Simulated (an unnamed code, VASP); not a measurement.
This is a calculation of BaTaCuO5 for the unnamed code.

File input.yaml:

```yaml
crystal:
  lattice:
    - [3.8305366285, 0.0, 0.0]
    - [0.0, 3.8305366285, 0.0]
    - [0.0, 0.0, 9.2336031479]
  atoms:
    - { symbol: Ta, position: [0.0, 0.0, 0.708395] }
    - { symbol: Ba, position: [0.5, 0.5, 0.029303] }
    - { symbol: Cu, position: [0.0, 0.0, 0.275306] }
    - { symbol: O, position: [0.0, 0.0, 0.912297] }
    - { symbol: O, position: [0.0, 0.5, 0.235675] }
    - { symbol: O, position: [0.5, 0.0, 0.235675] }
    - { symbol: O, position: [0.0, 0.5, 0.66361] }
    - { symbol: O, position: [0.5, 0.0, 0.66361] }
hamiltonian:
  xc: pbe
  pseudopotentials: { kind: paw }
kpoints:
  mp_grid: { grid: [7, 7, 3] }
scf:
  occupations: { method: fermi_dirac, width: 0.05 }
output:
  forces: true
  stress: true
  eigenvalues: true
```

Potentials or basis: unnamed-code PAW.

Run with:

```sh
$ dft run input.yaml --threads 4 --pin off --max-ram 10240MiB --backend cpu --events-out ev --progress --plain --runs-dir out
```

**Question.** Set up the same calculation for VASP 6.6.1. Potentials there: VASP PAW PBE potentials, release 64 (Ta_pv, Ba_sv, Cu, O).

**Answer.** As run (the cutoff follows the program's own potentials):

File INCAR:

```
ALGO     = Normal         # electronic algorithm
EDIFF    = 1E-7           # SCF threshold, eV
ENCUT    = 520            # plane-wave cutoff, eV
GGA      = PE             # functional
ISIF     = 2              # what is computed and relaxed
ISMEAR   = -1             # smearing method
LASPH    = True           # aspherical terms in the spheres
LCHARG   = False          # write CHGCAR
LREAL    = False          # projectors in reciprocal space
LWAVE    = False          # write WAVECAR
NBANDS   = 41             # bands
NELM     = 80             # most SCF steps
PREC     = Accurate       # precision mode
SIGMA    = 0.05           # smearing width, eV
```

File KPOINTS:

```
k-points
0
Gamma
  7 7 3
```

Contents of POSCAR:

```
BaTaCuO5
1.0
    3.8305366285      0.0000000000      0.0000000000
    0.0000000000      3.8305366285      0.0000000000
    0.0000000000      0.0000000000      9.2336031479
Ta Ba Cu O
1 1 1 5
Direct
    0.0000000000      0.0000000000      0.7083950000
    0.5000000000      0.5000000000      0.0293030000
    0.0000000000      0.0000000000      0.2753060000
    0.0000000000      0.0000000000      0.9122970000
    0.0000000000      0.5000000000      0.2356750000
    0.5000000000      0.0000000000      0.2356750000
    0.0000000000      0.5000000000      0.6636100000
    0.5000000000      0.0000000000      0.6636100000
```

Potentials or basis: VASP PAW PBE potentials, release 64 (Ta_pv, Ba_sv, Cu, O).

Launch:

```sh
$ cat potpaw_PBE.64/Ta_pv/POTCAR potpaw_PBE.64/Ba_sv/POTCAR potpaw_PBE.64/Cu/POTCAR potpaw_PBE.64/O/POTCAR > POTCAR
$ mpirun -np 1 vasp_std > vasp.out
```

Both were run:

|  | VASP | unnamed code | unnamed code less VASP |
| --- | --- | --- | --- |
| gap on the k mesh at the Fermi level (eV) | none | none | - |
| pressure (GPa) | -2.6 | -3.7 | -1.04 |
| largest component of the traceless stress (GPa) | 0.44 | 0.60 | +0.157 |
| rms of the force components (eV/Å) | 0.143 | 0.192 | +0.0495 |

Atom by atom the forces differ by 0.057 eV/Å (rms over components). A gap of «none» marks a metal or a gap that the smearing closes. The two sets of potentials don't hold the same shells in valence.

Caveats: the run has no spin polarisation; semilocal functionals often make such compounds metallic where correlation or magnetic order opens a gap, which also shifts bond lengths; the pressure holds a Pulay correction of +0.5 GPa for the finite cutoff (unnamed code). Spin-orbit coupling is left out, which matters for the levels of Ba, Ta.

Run times:

|  | unnamed code | VASP |
| --- | --- | --- |
| wall time | 4.3 s | not given |
| run on | 4 threads | 1 core |
| processor | Arm Neoverse V1 | Intel Xeon Platinum 8488C (Sapphire Rapids) |
| launch command | `dft run input.yaml --threads 4 --pin off --max-ram 10240MiB --backend cpu --events-out ev --progress --plain --runs-dir out` | `mpirun -np 1 vasp_std > vasp.out` |

Each run was timed once on a host shared with other jobs, which can slow it. A time includes anything else that the run computed. The unnamed code was a development build. These times show the scale of the cost.
